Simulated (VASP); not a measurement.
# CrIr (P-6m2) in VASP: single point with PBEsol

Aim: the single point of CrIr with PBEsol.

All numbers are computed with VASP 6.6.1; they aren't measurements. Logs are shortened: lines on timing, memory, paths and dates and some standing lists are left out, and cuts for length are marked.

**1. The cell of the first run**

The structure is hexagonal, space group P-6m2 (No. 187). Conventional cell: a = 2.668 Å, b = 2.668 Å, c = 4.200 Å, α = 90.00°, β = 90.00°, γ = 120.00°. Cr (site symmetry -6m2) has 6 Ir at 2.60 Å and 6 Cr at 2.67 Å within 3.4 Å. Within 3.4 Å of Ir (site symmetry -6m2) lie 6 Cr at 2.60 Å and 6 Ir at 2.67 Å.

**2. Single point, PBEsol**

The input, INCAR:

```
SYSTEM = CrIr
PREC = Accurate ; ENCUT = 500
EDIFF = 1E-6 ; ISMEAR = 0
SIGMA = 0.15 ; LREAL = .FALSE.
LASPH = .TRUE. ; NELM = 120
ALGO = Normal ; ISIF = 2
LWAVE = .FALSE. ; LCHARG = .FALSE.
GGA = PS ; NBANDS = 18
GGA_COMPAT = .FALSE.
```

The input, KPOINTS:

```
regular mesh
0
G
  21 21 12
  0 0 0
```

The input, POSCAR:

```
CrIr
1.0
    2.6675331477      0.0000000000      0.0000000000
   -1.3337665739      2.3101514714      0.0000000000
    0.0000000000      0.0000000000      4.1997431500
Cr Ir
1 1
Direct
    0.6666666667      0.3333333333      0.0000000000
    0.3333333333      0.6666666667      0.5000000000
```

Potentials or basis: VASP PAW PBE potentials, release 64 (Cr_pv, Ir).

Started as:

```console
$ cat potpaw_PBE.64/Cr_pv/POTCAR potpaw_PBE.64/Ir/POTCAR > POTCAR
$ mpirun -np 1 vasp_std > vasp.out
```

OUTCAR:

```text
SYSTEM = CrIr
   PREC = Accurate
   ENCUT = 500
   EDIFF = 1E-6
   ISMEAR = 0
   LREAL = .FALSE.
   LASPH = .TRUE.
   NELM = 120
   ISIF = 2
   GGA = PS

 ion  position               nearest neighbor table
   1  0.667  0.333  0.000-   2 2.60   2 2.60   2 2.60   2 2.60   2 2.60   2 2.60
   2  0.333  0.667  0.500-   1 2.60   1 2.60   1 2.60   1 2.60   1 2.60   1 2.60

  LATTYP: Found a hexagonal cell.
 ALAT       =     2.6675331477
 C/A-ratio  =     1.5743921134

  Lattice vectors:

 A1 = (   2.6675331477,   0.0000000000,   0.0000000000)
 A2 = (  -1.3337665739,   2.3101514714,   0.0000000000)
 A3 = (   0.0000000000,   0.0000000000,   4.1997431500)

Analysis of symmetry for initial positions (statically):
=====================================================================
 Subroutine PRICEL returns:
 Original cell was already a primitive cell.

 Routine SETGRP: Setting up the symmetry group for a
 hexagonal supercell.

 Subroutine GETGRP returns: Found 12 space group operations
 (whereof 12 operations were pure point group operations)
 out of a pool of 24 trial point group operations.

The static configuration has the point symmetry D_3h.

Analysis of symmetry for dynamics (positions and initial velocities):
=====================================================================
 Subroutine PRICEL returns:
 Original cell was already a primitive cell.

 Routine SETGRP: Setting up the symmetry group for a
 hexagonal supercell.

 Subroutine GETGRP returns: Found 12 space group operations
 (whereof 12 operations were pure point group operations)
 out of a pool of 24 trial point group operations.

The dynamic configuration has the point symmetry D_3h.

 Subroutine INISYM returns: Found 12 space group operations
 (whereof 12 operations are pure point group operations),
 and found     1 'primitive' translations

----------------------------------------------------------------------------------------

                                     Primitive cell

  volume of cell :      25.8805

  direct lattice vectors                    reciprocal lattice vectors
     2.667533148  0.000000000  0.000000000     0.374878191  0.216436024  0.000000000
    -1.333766574  2.310151471  0.000000000     0.000000000  0.432872049  0.000000000
     0.000000000  0.000000000  4.199743150     0.000000000  0.000000000  0.238109800

  length of vectors
     2.667533148  2.667533148  4.199743150     0.432872049  0.432872049  0.238109800

  position of ions in fractional coordinates (direct lattice)
     0.666666667  0.333333333  0.000000000
     0.333333333  0.666666667  0.500000000

  ion indices of the primitive-cell ions
   primitive index   ion index
                 1           1
                 2           2

----------------------------------------------------------------------------------------

 KPOINTS: regular mesh

Automatic generation of k-mesh.
 Grid dimensions read from file:
 generate k-points for:   21   21   12

 Generating k-lattice:

  Cartesian coordinates                     Fractional coordinates (reciprocal lattice)
     0.017851342  0.010306477  0.000000000     0.047619048 -0.000000000  0.000000000
     0.000000000  0.020612955  0.000000000     0.000000000  0.047619048  0.000000000
     0.000000000  0.000000000  0.019842483     0.000000000  0.000000000  0.083333333

  Length of vectors
     0.020612955  0.020612955  0.019842483

  Shift w.r.t. Gamma in fractional coordinates (k-lattice)
     0.000000000  0.000000000  0.000000000

 Subroutine IBZKPT returns following result:
 ===========================================

 Found    336 irreducible k-points:

 Following reciprocal coordinates:
            Coordinates               Weight
  0.000000  0.000000  0.000000      1.000000
  0.047619 -0.000000  0.000000      6.000000
  0.095238  0.000000  0.000000      6.000000
  0.142857  0.000000  0.000000      6.000000
  0.190476  0.000000  0.000000      6.000000
  0.238095 -0.000000  0.000000      6.000000
[... 16 lines left out ...]
  0.142857  0.095238  0.000000     12.000000
  0.190476  0.095238  0.000000     12.000000
 [... further k-points ...]
   k-points           NKPTS =    336   k-points in BZ     NKDIM =    336   number of bands    NBANDS=     18
   number of dos      NEDOS =    301   number of ions     NIONS =      2
   total plane-waves  NPLWV =  12800
   dimension x,y,z NGX =    20 NGY =   20 NGZ =   32
   dimension x,y,z NGXF=    40 NGYF=   40 NGZF=   64
   ions per type =               1   1
   NGX,Y,Z   is equivalent  to a cutoff of  12.46, 12.46, 12.67 a.u.
   NGXF,Y,Z  is equivalent  to a cutoff of  24.93, 24.93, 25.33 a.u.
 SYSTEM =  CrIr
   PREC   = accura    normal or accurate (medium, high low for compatibility)
   ISTART =      0    job   : 0-new  1-cont  2-samecut
   ICHARG =      2    charge: 1-file 2-atom 10-const
   ISPIN  =      1    spin polarized calculation?
   LNONCOLLINEAR =      F non collinear calculations
   LSORBIT =      F    spin-orbit coupling
   LASPH  =      T    aspherical Exc in radial PAW
   ENCUT  =  500.0 eV  36.75 Ry    6.06 a.u.   4.86  4.86  7.66*2*pi/ulx,y,z
   NELM   =    120;   NELMIN=  2; NELMDL= -5     # of ELM steps
   EDIFF  = 0.1E-05   stopping-criterion for ELM
   LREAL  =      F    real-space projection
   EDIFFG = 0.1E-04   stopping-criterion for IOM
   NSW    =      0    number of steps for IOM
   IBRION =     -1    ionic relax: 0-MD 1-quasi-New 2-CG
   NFREE  =      0    steps in history (QN), initial steepest desc. (CG)
   ISIF   =      2    stress and relaxation
   ISYM   =      2    0-nonsym 1-usesym 2-fastsym
   POTIM  = 0.5000    time-step for ionic-motion
   TEBEG  =    0.0;   TEEND  =   0.0 temperature during run
   PSTRESS=    0.0 pullay stress
   NELECT =      21.0000    total number of electrons
   NUPDOWN=      -1.0000    fix difference up-down
   EMIN   =  10.00;   EMAX   =-10.00  energy-range for DOS
   EFERMI =   0.00;   METHOD = LEGACY
   ISMEAR =     0;   SIGMA  =   0.15  broadening in eV -4-tet -1-fermi 0-gaus
   EFERMI_NEDOS =   21; number of points for ismear=-14 and -15
   IALGO  =     38    algorithm
   IMIX   =      4    mixing-type and parameters
     AMIX     =   0.40;   BMIX     =  1.00
     AMIX_MAG =   1.60;   BMIX_MAG =  1.00
  volume/ion in A,a.u.               =      12.94        87.33
  Fermi-wavevector in a.u.,A,eV,Ry     =   1.526946  2.885509 31.722843  2.331563
  Thomas-Fermi vector in A             =   2.634909
   LORBIT       =      0    0 simple, 1 ext, 2 COOP (PROOUT), +10 PAW based schemes
   GGA     = PS    functional components
   LHFCALC =     F    Hartree Fock is set to
   AEXX    =    0.0000 exact exchange contribution
   IVDW    =     0    specifies the selected vdW correction
   LEPSILON=     F    determine dielectric tensor
   LRPA    =     F    only Hartree local field effects (RPA)
 non-spin polarized calculation
 Gauss-broadening in eV      SIGMA  =   0.15
  energy-cutoff  :      500.00
  volume of cell :       25.88
 maximum number of plane-waves:       693
 NGX is ok and might be reduce to    20
   NGX =  9   NGY =  9   NGZ = 15

 number of electron      21.0000000 magnetization

 Free energy of the ion-electron system (eV)
  ---------------------------------------------------
  ext. energy  EPLUGINS =         0.00000000
  ---------------------------------------------------
  free energy    TOTEN  =       -20.36428096 eV

  energy without entropy =      -20.34384540  energy(sigma->0) =      -20.35406318

 E-fermi :  10.2691     XC(G=0): -13.9234

 val. band max:       10.2672190368   @ k =   0.3810   0.0476   0.5000
 cond. band min:      10.2713938786   @ k =   0.3810   0.0476   0.3333
 fundamental gap:      0.0041748418
 Fermi energy:        10.2691092819

 k-point     1 :       0.0000    0.0000    0.0000
  band No.  band energies     occupation
      1     -32.7048      2.00000
      2     -32.3154      2.00000
      3     -32.3154      2.00000
      4       0.3140      2.00000
      5       3.8386      2.00000
      6       6.8526      2.00000
[... 10 lines left out ...]
     17      19.2765      0.00000
     18      25.8790      0.00000

 k-point     2 :       0.0476   -0.0000    0.0000
  band No.  band energies     occupation
      1     -32.7037      2.00000
      2     -32.3256      2.00000
      3     -32.3178      2.00000
      4       0.4096      2.00000
      5       3.8980      2.00000
      6       6.7686      2.00000
[... 10 lines left out ...]
     17      19.2667      0.00000
     18      26.0352      0.00000

 k-point     3 :       0.0952    0.0000    0.0000
  band No.  band energies     occupation
      1     -32.7002      2.00000
      2     -32.3549      2.00000
      3     -32.3245      2.00000
      4       0.6897      2.00000
      5       4.0685      2.00000
      6       6.5489      2.00000
[... 10 lines left out ...]
     17      19.2375      0.00000
     18      26.4250      0.00000

 k-point     4 :       0.1429    0.0000    0.0000
  band No.  band energies     occupation
      1     -32.6948      2.00000
      2     -32.4006      2.00000
      3     -32.3351      2.00000
      4       1.1328      2.00000
      5       4.3216      2.00000
      6       6.2749      2.00000
[... 375 lines left out ...]
      4       1.3933      2.00000
      5       4.4761      2.00000
      6       6.0729      2.00000
[... 10 lines left out ...]
     17      19.1695      0.00000
     18      26.5729      0.00000

 k-point    23 :       0.1429    0.0952    0.0000
  band No.  band energies     occupation
      1     -32.6851      2.00000
      2     -32.4759      2.00000
      3     -32.3594      2.00000
      4       1.9534      2.00000
      5       4.7562      2.00000
      6       5.8121      2.00000
[... 10 lines left out ...]
     17      19.1268      0.00000
     18      25.5322      0.00000

 k-point    24 :       0.1905    0.0952    0.0000
  band No.  band energies     occupation
      1     -32.6776      2.00000
      2     -32.5341      2.00000
      3     -32.3773      2.00000
      4       2.5752      2.00000
      5       4.9142      2.00000
      6       5.7789      2.00000
[... 10 lines left out ...]
     17      19.0971      0.00000
     18      23.9334      0.00000

 [... further k-points ...]

------------------------ aborting loop because EDIFF is reached ----------------------------------------

  FORCE on cell =-STRESS in cart. coord.  units (eV):
  Direction    XX          YY          ZZ          XY          YZ          ZX
  --------------------------------------------------------------------------------------
  -------------------------------------------------------------------------------------
  Total       -0.7318258     -0.7318258     -0.8953595      0.0000000     -0.0000000     -0.0000000
  in kB      -45.3049143    -45.3049143    -55.4287424      0.0000000     -0.0000000     -0.0000000
  external PRESSURE =     -48.6795237 kB  Pullay stress =       0.0000000 kB

 VOLUME and BASIS-vectors are now :
 -----------------------------------------------------------------------------
  energy-cutoff  :      500.00
  volume of cell :       25.88
      direct lattice vectors                 reciprocal lattice vectors
     2.667533148  0.000000000  0.000000000     0.374878191  0.216436024  0.000000000
    -1.333766574  2.310151471  0.000000000     0.000000000  0.432872049  0.000000000
     0.000000000  0.000000000  4.199743150     0.000000000  0.000000000  0.238109800

 POSITION                                       TOTAL-FORCE (eV/Angst)
 -----------------------------------------------------------------------------------
      1.33377      0.77005      0.00000        -0.000000      0.000000      0.000000
     -0.00000      1.54010      2.09987         0.000000     -0.000000      0.000000
 -----------------------------------------------------------------------------------
    total drift:                                0.000000     -0.000000      0.000000

  FREE ENERGIE OF THE ION-ELECTRON SYSTEM (eV)
  ---------------------------------------------------
  free  energy   TOTEN  =       -20.3642809591 eV

  energy  without entropy=      -20.3438453985  energy(sigma->0) =      -20.35406318
```

Run time: 2.1 min. Hardware: 1 thread of Intel Xeon 8481C, shared host; peak memory 0.28 GiB.

Results:

```
Free energy            : -20.3643 eV
Pressure               : -4.9 GPa
Band gap on the k mesh : zero (an odd number of electrons rules out a gap without spin polarisation)
```

Stress tensor (GPa, compression positive):
```
-4.53  0.00  0.00
 0.00 -4.53  0.00
 0.00  0.00 -5.54
```

Caveat: the cell stands under tension; the PAW data sets were made with another functional, which shifts forces and pressure a little; spin-orbit coupling is left out, which moves the levels of the heavy elements; the run has no spin polarisation. Spin polarisation is off, so any magnetic state and its effect on volume and gap are missing.
